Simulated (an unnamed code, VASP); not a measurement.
Given: the input of a run of VASP 6.6.1 on MnHg.

Contents of INCAR:

```
SYSTEM = MnHg
  PREC = Accurate
  ENCUT = 550
  EDIFF = 1E-7
  ISMEAR = 0
  SIGMA = 0.1
  LREAL = .FALSE.
  LASPH = .TRUE.
  NELM = 120
  ALGO = Normal
  ISIF = 2
  LWAVE = .FALSE.
  LCHARG = .FALSE.
  ISPIN = 2
  MAGMOM = 0 4
  LORBIT = 11
  LMAXMIX = 4
  GGA = CA
```

KPOINTS

```
Automatic mesh
0
G
  8 8 8
  0 0 0
```

POSCAR

```
MnHg
1.0
    3.2880000000      0.0000000000      0.0000000000
    0.0000000000      3.2880000000      0.0000000000
    0.0000000000      0.0000000000      3.3130000000
Hg Mn
1 1
Cartesian
    0.0000000000      0.0000000000      0.0000000000
    1.6440000000      1.6440000000      1.6565000000
```

Potentials or basis: VASP PAW LDA potentials, release 64 (Hg_sv_GW, Mn_GW).

Run with:

```bash
$ cat potpaw_LDA.64/Hg_sv_GW/POTCAR potpaw_LDA.64/Mn_GW/POTCAR > POTCAR
$ mpirun -np 1 vasp_std > vasp.out
```

Set up the same calculation for the unnamed code. Potentials there: unnamed-code PAW.

As run (the cutoff follows the program's own potentials):

input.yaml

```yaml
crystal:
  lattice:
    - [3.288, 0.0, 0.0]
    - [0.0, 3.288, 0.0]
    - [0.0, 0.0, 3.313]
  atoms:
    - { symbol: Hg, position: [0.0, 0.0, 0.0] }
    - { symbol: Mn, position: [0.5, 0.5, 0.5], spin: 4.0 }
hamiltonian:
  xc: lda
  pseudopotentials: { kind: paw }
magnetization:
  spin_polarized: true
kpoints:
  mp_grid: { grid: [8, 8, 8] }
scf:
  occupations: { method: gaussian, width: 0.1 }
output:
  forces: true
  stress: true
  eigenvalues: true
```

Potentials or basis: unnamed-code PAW.

Command:

```bash
$ dft run input.yaml --threads 2 --pin off --max-ram 5632MiB --backend cpu --events-out ev --progress --plain --runs-dir out
```

Both were run:

|  | VASP | unnamed code | unnamed code less VASP |
| --- | --- | --- | --- |
| gap on the k mesh at the Fermi level (eV) | none | none | - |
| pressure (GPa) | -9.6 | -8.8 | +0.79 |
| largest component of the traceless stress (GPa) | 0.09 | 0.03 | -0.059 |
| net moment per atom (μB) | 1.84 | 1.87 | +0.030 |
| size of the moment on the site where the two differ most (μB) | 3.60 | 3.70 | +0.102 |

Site moments also hang on the region over which each program counts them. A gap of «none» marks a metal or a gap that the smearing closes. The two sets of potentials don't hold the same shells in valence.

Caveats: the PAW data sets come from PBE, with cores solved anew for the run's functional, which leaves a small shift of forces and pressure (unnamed code). The runs have no spin-orbit coupling, so splittings on Hg are missing.

Run times:

|  | VASP | unnamed code |
| --- | --- | --- |
| wall time | not given | 1.6 s |
| run on | 1 core | 2 threads |
| processor | Intel Xeon Platinum 8259CL (Skylake/Cascade Lake) | AMD EPYC 9R45 (Zen 5) |
| launch command | `mpirun -np 1 vasp_std > vasp.out` | `dft run input.yaml --threads 2 --pin off --max-ram 5632MiB --backend cpu --events-out ev --progress --plain --runs-dir out` |

Each time is that of a single run on a host shared with other jobs, which can slow it. A run may also have computed things that aren't shown. The unnamed code was a development build.
